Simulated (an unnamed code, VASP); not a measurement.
# CrB2: VASP beside the unnamed code

Aim: how closely do two programs agree when they are given the same cell, functional and k mesh?

Method: plane waves, with VASP 6.6.1 beside it; single point at PBE and single point at PBE, spin-orbit coupling, in the unnamed code.

## 1. The starting structure

It takes space group P6/mmm (No. 191, hexagonal). Conventional cell: a = 2.970 Å, b = 2.970 Å, c = 3.070 Å, α = 90.00°, β = 90.00°, γ = 120.00°. Nearest to Cr lie 12 B at 2.30 Å. Nearest to B lie 3 B at 1.71 Å and 6 Cr at 2.30 Å. Farther neighbours are not listed.

## 2. VASP: single point, PBE

With cell and atoms fixed, the geometry can't cause a difference; cores, projectors, grids and the points listed under the comparison can.

Lines of VASP's logs that name or quote its potential files are left out.

INCAR reads:

```
SYSTEM = CrB2
PREC = Accurate
ENCUT = 390
EDIFF = 1E-06
NELM = 150
ISMEAR = -1
SIGMA = 0.05
LREAL = .FALSE.
ALGO = Normal
GGA = PE
NBANDS = 15
ISPIN = 2
MAGMOM = 2.5 0 0
LASPH = .TRUE.
LMAXMIX = 4
LORBIT = 11
LWAVE = .FALSE.
LCHARG = .TRUE.
KPAR = 4
AMIX = 0.2
BMIX = 1E-04
AMIX_MAG = 0.8
BMIX_MAG = 1E-04
```

POSCAR reads:

```
CrB2
1.0
    2.9700000000      0.0000000000      0.0000000000
   -1.4850000000      2.5720954492      0.0000000000
    0.0000000000      0.0000000000      3.0700000000
Cr B
1 2
Direct
    0.0000000000      0.0000000000      0.0000000000
    0.3333333333      0.6666666667      0.5000000000
    0.6666666667      0.3333333333      0.5000000000
```

KPOINTS reads:

```
Automatic mesh
0
Gamma
14 14 12
0 0 0
```

Potentials, in the order of the species: Cr_pv and B (PBE family, release 64).

The run is started by

```
$ mpirun -np 4 vasp_std
```

Numbers of over 12 decimals in the logs are rounded to 6 here.

Output:

```text
[banner, memory and clock lines left out]
running    4 mpi-ranks, on    1 nodes
 distrk:  each k-point on    1 cores,    4 groups
 distr:  one band on    1 cores,    1 groups

 POSCAR found type information on POSCAR CrB
 POSCAR found :  2 types and       3 ions
 LDA part: xc-table for (Slater+PW92), standard interpolation
 POSCAR, INCAR and KPOINTS ok, starting setup
 FFT: planning ... GRIDC
 FFT: planning ... GRID_SOFT
 FFT: planning ... GRID
 WAVECAR not read
 entering main loop
       N       E                     dE             d eps       ncg     rms          rms(c)
DAV:   1     0.998310591917E+02    0.99831E+02   -0.80835E+03 10125   0.101E+03
DAV:   2    -0.260157329814E+02   -0.12585E+03   -0.12161E+03 10752   0.305E+02
DAV:   3    -0.297318517183E+02   -0.37161E+01   -0.36403E+01 13287   0.559E+01
DAV:   4    -0.297705862537E+02   -0.38735E-01   -0.38686E-01 11850   0.549E+00
DAV:   5    -0.297713677064E+02   -0.78145E-03   -0.78143E-03 14106   0.617E-01    0.245E+01
DAV:   6    -0.239449962044E+02    0.58264E+01   -0.24449E+01 12167   0.503E+01    0.639E+00
DAV:   7    -0.239853774009E+02   -0.40381E-01   -0.85150E-01 11207   0.924E+00    0.540E+00
DAV:   8    -0.239675923069E+02    0.17785E-01   -0.58696E-02 13524   0.207E+00    0.351E+00
DAV:   9    -0.239561255040E+02    0.11467E-01   -0.61669E-02 10633   0.310E+00    0.102E+00
DAV:  10    -0.239603090864E+02   -0.41836E-02   -0.69030E-03 12479   0.888E-01    0.341E-01
DAV:  11    -0.239595337720E+02    0.77531E-03   -0.21063E-03 11725   0.383E-01    0.166E-01
DAV:  12    -0.239595326313E+02    0.11407E-05   -0.38017E-04 11655   0.249E-01    0.501E-02
DAV:  13    -0.239595281353E+02    0.44960E-05   -0.47942E-05 12542   0.650E-02    0.190E-02
DAV:  14    -0.239595242712E+02    0.38640E-05   -0.12027E-05 12142   0.250E-02    0.822E-03
DAV:  15    -0.239595236518E+02    0.61947E-06   -0.18551E-06  8354   0.139E-02
   1 F= -.23959524E+02 E0= -.23950750E+02  d E =-.175473E-01  mag=     1.2384
```

OUTCAR, selected parts (step 2):

```text
ion  position               nearest neighbor table
   1  0.000  0.000  0.000-   2 2.30   3 2.30   2 2.30   3 2.30   2 2.30   2 2.30   3 2.30   3 2.30
                             3 2.30   3 2.30   2 2.30   2 2.30
   2  0.333  0.667  0.500-   3 1.71   3 1.71   3 1.71   1 2.30   1 2.30   1 2.30   1 2.30   1 2.30
                             1 2.30
   3  0.667  0.333  0.500-   2 1.71   2 1.71   2 1.71   1 2.30   1 2.30   1 2.30   1 2.30   1 2.30
                             1 2.30

  LATTYP: Found a hexagonal cell.
 ALAT       =     2.9700000000
 C/A-ratio  =     1.0336700337

 Subroutine GETGRP returns: Found 24 space group operations
 (whereof 24 operations were pure point group operations)

The static configuration has the point symmetry D_6h.

 Found    168 irreducible k-points:

   k-points           NKPTS =    168   k-points in BZ     NKDIM =    168   number of bands    NBANDS=     15

   dimension x,y,z NGX =    20 NGY =   20 NGZ =   20
   dimension x,y,z NGXF=    40 NGYF=   40 NGZF=   40

   ENCUT  =  390.0 eV  28.66 Ry    5.35 a.u.   4.78  4.78  4.94*2*pi/ulx,y,z

   NELECT =      18.0000    total number of electrons

 k-points in reciprocal lattice and weights: Automatic mesh
   0.00000000  0.00000000  0.00000000       0.000
   0.07142857  0.00000000  0.00000000       0.003
   0.14285714 -0.00000000  0.00000000       0.003
   0.21428571 -0.00000000  0.00000000       0.003
   0.28571429 -0.00000000  0.00000000       0.003
   0.35714286 -0.00000000  0.00000000       0.003
   0.42857143 -0.00000000  0.00000000       0.003
   0.50000000 -0.00000000  0.00000000       0.001
   0.07142857  0.07142857  0.00000000       0.003
[...]
0.28571429  0.28571429  0.50000000       0.003
   0.35714286  0.28571429  0.50000000       0.003

 average (electrostatic) potential at core
       1 -66.7131       2 -22.6081       3 -22.6081

 E-fermi :  10.3145

 spin component 1
 k-point     1 :       0.0000    0.0000    0.0000
  band No.  band energies     occupation
    ...
      6       6.4973      1.00000
      7       6.6199      1.00000
      8       7.5649      1.00000
      9       9.8969      0.99976
     10       9.8969      0.99976
     11      12.3971      0.00000
     12      12.3971      0.00000
     13      15.5926      0.00000
     14      15.5926      0.00000
     15      17.5981      0.00000

 k-point     2 :       0.0714    0.0000    0.0000
  band No.  band energies     occupation
    ...
      6       6.5050      1.00000
      7       6.6558      1.00000
      8       7.4169      1.00000
      9       9.8778      0.99984
     10      10.1520      0.96274
     11      11.9979      0.00000
     12      12.0379      0.00000
     13      15.9445      0.00000
     14      16.1874      0.00000
     15      16.6531      0.00000

 k-point     3 :       0.1429   -0.0000    0.0000
  band No.  band energies     occupation
    ...
      5       5.6222      1.00000
      6       6.5176      1.00000
      7       6.7463      1.00000
      8       7.1090      1.00000
      9       9.8248      0.99994
     10      10.7694      0.00011
     11      11.2686      0.00000
     12      11.3918      0.00000
     13      16.4759      0.00000
     14      16.6619      0.00000
    ...

 k-point     4 :       0.2143   -0.0000    0.0000
  band No.  band energies     occupation
    ...
      5       4.6686      1.00000
      6       6.5098      1.00000
      7       6.8028      1.00000
      8       6.8225      1.00000
      9       9.7491      0.99999
     10      10.6935      0.00051
     11      10.8454      0.00002
     12      11.5495      0.00000
     13      16.6406      0.00000
     14      16.8666      0.00000
    ...

 k-point     5 :       0.2857   -0.0000    0.0000
  band No.  band energies     occupation
    ...
      5       3.5331      1.00000
      6       6.4637      1.00000
      7       6.5614      1.00000
      8       6.8091      1.00000
      9       9.6667      1.00000
     10      10.4473      0.06566
     11      10.4979      0.02494
     12      12.3596      0.00000
     13      16.6459      0.00000
     14      17.1069      0.00000
    ...

 k-point     6 :       0.3571   -0.0000    0.0000
  band No.  band energies     occupation
    ...
      5       2.3224      1.00000
      6       6.3885      1.00000
      7       6.3977      1.00000
      8       6.7064      1.00000
      9       9.5934      1.00000
     10      10.3312      0.41773
     11      10.4942      0.02680
     12      13.0771      0.00000
     13      16.5951      0.00000
     14      16.6474      0.00000
    ...

  Total       -0.5827586     -0.5827586     -1.0401120      0.0000000      0.0000000      0.0000000
  in kB      -39.8123099    -39.8123099    -71.0573151      0.0000000      0.0000000      0.0000000
  external PRESSURE =     -50.2273116 kB  Pullay stress =       0.0000000 kB

  energy-cutoff  :      390.00
  volume of cell :       23.45
      direct lattice vectors                 reciprocal lattice vectors
     2.970000000  0.000000000  0.000000000     0.336700337  0.194394030  0.000000000
    -1.485000000  2.572095449  0.000000000     0.000000000  0.388788060  0.000000000
     0.000000000  0.000000000  3.070000000     0.000000000  0.000000000  0.325732899

 POSITION                                       TOTAL-FORCE (eV/Angst)
 -----------------------------------------------------------------------------------
      0.00000      0.00000      0.00000        -0.000000      0.000000      0.000000
     -0.00000      1.71473      1.53500         0.000000     -0.000000      0.000000
      1.48500      0.85737      1.53500        -0.000000      0.000000      0.000000
 -----------------------------------------------------------------------------------
    total drift:                               -0.000000      0.000000      0.000000

  FREE ENERGIE OF THE ION-ELECTRON SYSTEM (eV)
  ---------------------------------------------------
  free  energy   TOTEN  =       -23.9595236518 eV

  energy  without entropy=      -23.9419763862  energy(sigma->0) =      -23.95075002

 total charge
# of ion       s       p       d       tot
------------------------------------------
    1        0.274   6.343   4.348  10.965
    2        0.687   1.340   0.000   2.027
    3        0.687   1.340   0.000   2.027
--------------------------------------------------
tot          1.648   9.024   4.348  15.020

 magnetization (x)
# of ion       s       p       d       tot
------------------------------------------
    1        0.007   0.009   1.241   1.257
    2       -0.004  -0.016   0.000  -0.020
    3       -0.004  -0.016   0.000  -0.020
--------------------------------------------------
tot         -0.002  -0.023   1.241   1.217

[... 6 further parts left out ...]
```

The run ends at a pressure of -5.02 GPa.

## 3. The unnamed code: single point, PBE

The unnamed code runs on its default PAW (the set named soft_2) files.

The same cell, functional, mesh and smearing now go to the unnamed code, which takes its cutoff from its data sets.

input.yaml reads:

```yaml
crystal:
  lattice:
    - [2.97, 0.0, 0.0]
    - [-1.485, 2.5720954492, 0.0]
    - [0.0, 0.0, 3.07]
  atoms:
    - { symbol: Cr, position: [0.0, 0.0, 0.0], spin: 2.5 }
    - { symbol: B, position: [0.3333333333, 0.6666666667, 0.5] }
    - { symbol: B, position: [0.6666666667, 0.3333333333, 0.5] }
hamiltonian:
  xc: pbe
  pseudopotentials: { kind: paw }
magnetization:
  spin_polarized: true
kpoints:
  mp_grid: { grid: [14, 14, 12] }
scf:
  occupations: { method: fermi_dirac, width: 0.05 }
  n_extra_bands: 7
output:
  forces: true
  stress: true
  eigenvalues: true
  write_density: true
  write_potential: true
  elf: true
  volumetric_format: npy
```

The run is started by

```
$ dft run input.yaml --threads 4 --pin off --max-ram 9216MiB --backend cpu --events-out ev --progress --plain --runs-dir out
```

Output:

```text
scf.n_extra_bands = 7 over 10 filled bands (N_el = 20.0): the run solves 17 bands
Engine: dft, aarch64-unknown-linux-gnu
Pseudopotentials: kind: paw
Pseudopotential: Cr, paw, valence charge 14, recommended cutoff 420 eV (normal), Cr.paw
Pseudopotential: B, paw, valence charge 3, recommended cutoff 420 eV (normal), B.paw
Functional definition: PBE
  parameter kappa = 0.804
  parameter beta = 0.066725
  exchange = pbe_x(kappa = kappa, mu = beta*pi^2/3)
  correlation = pbe_c(beta = beta)
Crystal: 3 atoms, lattice volume = 23.452 Å³
Basis set: ecut = 420 eV, 443 PW (Γ), exchange–correlation on 40×40×48 points (8 copies of the dense FFT grid, shifted against one another)
Bands: 17, of which v1, the nominal top of the filled ones, is band 10 counted from 1 (9 counted from 0)
Symmetry: 24 space group operations
Space group: P6/mmm (ITA 191), of the structure as read, at distance tolerance 2.9e-5 Å
Magnetic group: BNS 191.233 (UNI 1463), of the structure as read, at distance tolerance 2.9e-5 Å
k-points: 168 of 2352
Non-local potential: Cr, projectors of the file, l = 0: 3, l = 1: 2, l = 2: 3, l = 3: 1
Non-local potential: B, projectors of the file, l = 0: 2, l = 1: 2, l = 2: 1
PAW form: soft (Blöchl's): semilocal exchange-correlation on the pseudo side does not see the compensation charge
PAW one-centre angular grid: Cr, 590 points (default); XC on 64 Gauss nodes
PAW one-centre angular grid: B, 110 points (default); XC on 64 Gauss nodes
Initial density: superposition of atomic densities (chi_scale 0.1, normalization cell)
Starting moments: Σ|m| = 2.5 μB on 1 of 3 sites
Initial wavefunctions: pseudopotential atomic-orbital guess
Functional: x = pbe(κ = 0.804, μ = 0.219515), c = pbe(β = 0.066725)
SCF iter   1: F=—  HF=-3696.181682 eV  |F-HF|=—  |Δ(HF+E_count)|=         —  Δρ=2.39e-1 (↑2.39e-1 ↓6.19e-2)  dr2=2.12e1  dr2_m=2.81e0  M=0.441 μB ∫|m|=0.454 μB  β_m=0.30  ethr=3.10e-3  ⟨swp⟩=4.1  Hψ=23965  notcnv=0
Mixer restart at iter 1: flushing history
preconditioner: auto → none  [metal: Δε(μ)=0.003 eV  Ē_g=11.713 eV  σ=0.050 eV  W_gap=0.01  n_scr=8 (ndim 8)  ℏωp=26.6 eV  f_vac=0.000  D(μ)=1.82/eV (n_scr^D=20)  sad-step TF]
SCF iter   2: F=—  HF=-3692.173839 eV  |F-HF|=—  |Δ(HF+E_count)|=    4.01e0  Δρ=1.13e-1 (↑1.13e-1 ↓4.08e-2)  dr2=5.90e0  dr2_m=7.01e-1  M=0.771 μB ∫|m|=0.784 μB  β_m=0.43  ethr=3.10e-3  ⟨swp⟩=3.0  Hψ=14746  notcnv=0  defer=352
SCF iter   3: F=—  HF=-3690.224104 eV  |F-HF|=—  |Δ(HF+E_count)|=    1.95e0  Δρ=4.74e-2 (↑4.74e-2 ↓1.50e-2)  dr2=2.26e-1  dr2_m=1.51e-1  M=1.370 μB ∫|m|=1.457 μB  β_m=0.52  ethr=3.10e-3  ⟨swp⟩=3.2  Hψ=13299  notcnv=0  defer=334
SCF iter   4: F=—  HF=-3690.491130 eV  |F-HF|=—  |Δ(HF+E_count)|=   2.67e-1  Δρ=2.15e-2 (↑2.15e-2 ↓7.35e-3)  dr2=1.46e-1  dr2_m=1.63e-2  M=1.359 μB ∫|m|=1.467 μB  β_m=0.51  ethr=1.13e-3  ⟨swp⟩=2.4  Hψ=13114  notcnv=0  defer=411
SCF iter   5: F=—  HF=-3690.576686 eV  |F-HF|=—  |Δ(HF+E_count)|=   8.56e-2  Δρ=5.98e-3 (↑4.38e-3 ↓5.98e-3)  dr2=7.31e-3  dr2_m=3.93e-3  M=1.292 μB ∫|m|=1.393 μB  β_m=0.76  ethr=7.28e-4  ⟨swp⟩=3.0  Hψ=10506  notcnv=0  defer=414
SCF iter   6: F=—  HF=-3690.598051 eV  |F-HF|=—  |Δ(HF+E_count)|=   2.14e-2  Δρ=1.72e-3 (↑1.72e-3 ↓1.49e-3)  dr2=1.95e-3  dr2_m=6.63e-5  M=1.243 μB ∫|m|=1.334 μB  β_m=0.68  ethr=3.66e-5  ⟨swp⟩=2.5  Hψ=12966  notcnv=0  defer=420
SCF iter   7: F=—  HF=-3690.597710 eV  |F-HF|=—  |Δ(HF+E_count)|=   3.42e-4  Δρ=1.02e-3 (↑9.04e-4 ↓1.02e-3)  dr2=1.51e-5  dr2_m=1.88e-4  M=1.231 μB ∫|m|=1.319 μB  β_m=0.84  ethr=9.73e-6  ⟨swp⟩=2.4  Hψ=7828  notcnv=0  defer=420
SCF iter   8: F=—  HF=-3690.597723 eV  |F-HF|=—  |Δ(HF+E_count)|=   1.33e-5  Δρ=4.40e-4 (↑3.07e-4 ↓4.40e-4)  dr2=5.24e-6  dr2_m=2.94e-5  M=1.222 μB ∫|m|=1.308 μB  β_m=0.90  ethr=7.54e-8  ⟨swp⟩=2.0  Hψ=7832  notcnv=0  defer=420
SCF iter   9: F=—  HF=-3690.597724 eV  |F-HF|=—  |Δ(HF+E_count)|=   1.10e-6  Δρ=9.91e-5 (↑8.77e-5 ↓9.91e-5)  dr2=1.12e-7  dr2_m=1.84e-6  M=1.218 μB ∫|m|=1.302 μB  β_m=0.95  ethr=2.62e-8  ⟨swp⟩=2.1  Hψ=7649  notcnv=0  defer=420
SCF iter  10: F=—  HF=-3690.597724 eV  |F-HF|=—  |Δ(HF+E_count)|=   1.75e-7  Δρ=8.48e-6 (↑4.31e-6 ↓8.48e-6)  dr2=2.54e-8  dr2_m=2.48e-9  M=1.217 μB ∫|m|=1.301 μB  β_m=0.92  ethr=5.62e-10  ⟨swp⟩=2.0  Hψ=9043  notcnv=0  defer=420
SCF iter  11: F=-3690.597724 eV  HF=-3690.597724 eV  |F-HF|=2.35e-8  |Δ(HF+E_count)|=   2.06e-9  Δρ=6.34e-6 (↑6.34e-6 ↓3.53e-6)  dr2=2.57e-8  dr2_m=4.40e-10  M=1.217 μB ∫|m|=1.301 μB  ethr=1.27e-10  ⟨swp⟩=8.3  Hψ=32335  notcnv=0
SCF 1 converged in 11 iterations: F = -3690.597724 eV  dr2 = 2.57e-8
  greatest PAW one-centre occupation: 1.000 electrons in one spin orbital (limit 2), on the Cr atom at site 0 (counted from 0), in its partial waves of l = 0
SCF converged after 11 iterations
Magnetization: 1.2169 μB (10.6085 up, 9.3915 down)
Absolute magnetization: 1.3009 μB (∫|ρ↑−ρ↓|, with the PAW one-centre terms)
Spin contamination: 0.0162 ħ² per cell (⟨S²⟩ above its minimum at these occupations)
Per-site moments (μB) at R_I (Å): [(1.150177, 0.949335), (-0.011693, 0.707326), (-0.011693, 0.707326)]
Free energy (F): -3690.597724 eV
Harris-Foulkes:  -3690.597724 eV  (|F-HF|=2.35e-8)
Internal energy: -3690.580268 eV  (E = F + TS)
E sigma→0 (E₀):  -3690.588996 eV
Entropy (-TS):   -0.017456 eV (-5.819 meV/atom)
Fermi energy:    16.470382 eV
--- Per-component energies (eV) ---
  E_band       = -138.861571
  E_kinetic    = 445.350705
  E_local      = -1464.108490  (includes V_loc(G=0)·N_el)
  E_nonlocal   = 102.126806
  E_hartree    = 640.385638
  E_xc         = -205.740238
  E_vxc        = -256.879955  (∫ρ·V_xc dr)
  E_paw        = -1353.241362  (= ΣΔE_a)
  E_vpaw       = -246.114525  (= ΣTr[D̂ρ^β])
  E_aug_tail   = 0.000403  (compensation charges beyond the density's cutoff)
  E_ewald      = -1855.353730
  E_smearing   = -0.017456  (= −TS)
  E_closure    = -0.000000  (closes the sum)
  Σ components = -3690.597724   (vs F -3690.597724, Δ=0.00e0)
--- Forces (eV/Å), atoms counted from 1 ---
  atom   1  Cr    -0.00000000    -0.00000000     0.00000000
  atom   2  B      0.00000000    -0.00000000    -0.00000000
  atom   3  B     -0.00000000     0.00000000     0.00000000
  max |Σ_I F_I| component: 7.40e-17 eV/Å
--- Stress (GPa, compression-positive) ---
       -3.547498       0.000000      -0.000000
        0.000000      -3.547498      -0.000000
       -0.000000      -0.000000      -6.420002
  P = ⅓ Tr σ = -4.5050 GPa (-45.050 kbar)
--- Band table (eV; the first three rows and the last of 336) ---
  k-point 0 ↑: bands = [... 6 lower, 12.6377, 12.7591, 13.6957, 16.0628, 16.0628, 18.5495, 18.5495, 21.7278, ... 3 higher]
  k-point 1 ↑: bands = [... 6 lower, 12.7134, 12.7134, 14.0967, 15.9139, 15.9139, 18.4148, 18.4148, 22.0002, ... 3 higher]
  k-point 2 ↑: bands = [... 6 lower, 12.9377, 12.9377, 14.6206, 15.5559, 15.5559, 18.0311, 18.0311, 22.7167, ... 3 higher]
  k-point 167 ↓: bands = [... 6 lower, 9.8295, 12.2328, 12.3718, 18.0933, 18.9618, 19.1768, 19.3062, 19.7582, ... 3 higher]
```

It took 4.5 s on 4 threads of Arm Neoverse V1, shared host; peak memory 0.37 GiB.

The run ends at a pressure of -4.50 GPa.

## 4. Differences

Known differences besides the potentials themselves: the data sets hold 20 valence electrons in the unnamed code (default PAW (the set named soft_2) files) and 18 in VASP; the cutoff is 420 eV in the unnamed code and 390 eV in VASP; site moments are counted in spheres of each program's own size. Total energies have different zeros and are not compared.

Both answers:

```csv
quantity,unnamed code,VASP,difference
pressure (GPa),-4.50,-5.02,+0.52
pressure without the unnamed code's Pulay correction (GPa),-4.76,-5.02,+0.27
total moment (μB),1.22,1.24,-0.02
moment on Cr1 (μB),1.15,1.26,-0.11
```

The unnamed code's pressure holds a Pulay correction of 0.25 GPa; VASP's holds none.

## 5. What the set-up changes

Further runs change the set-up of one program: the unnamed code's method, potentials or start, or VASP's data sets, cutoff or form of LDA. The table gives the unnamed code less VASP for each quantity, since a change that brings one quantity closer may part another.

```
                              run  pressure (GPa)  total moment (μB)
                         as above            0.52             -0.021
The unnamed code's all-electron LAPW method            0.50             -0.024
```

The further unnamed-code run took 24 s on 4 threads of Arm Neoverse V1, shared host.

(Continued in part 2 of 2.)

[Lines on the potential files, build, host, timing and source positions are cut from VASP's logs without a mark.]

[Logs are printed without paths, hosts, clocks, repeated set-up lines and the standing remarks that a program may print on its own settings, such as how far it seeks lower states.]

[Hosts, paths, dates, database ids (printed as entryN), source tags and the programs' standing remarks are cut or masked in the printed files.]
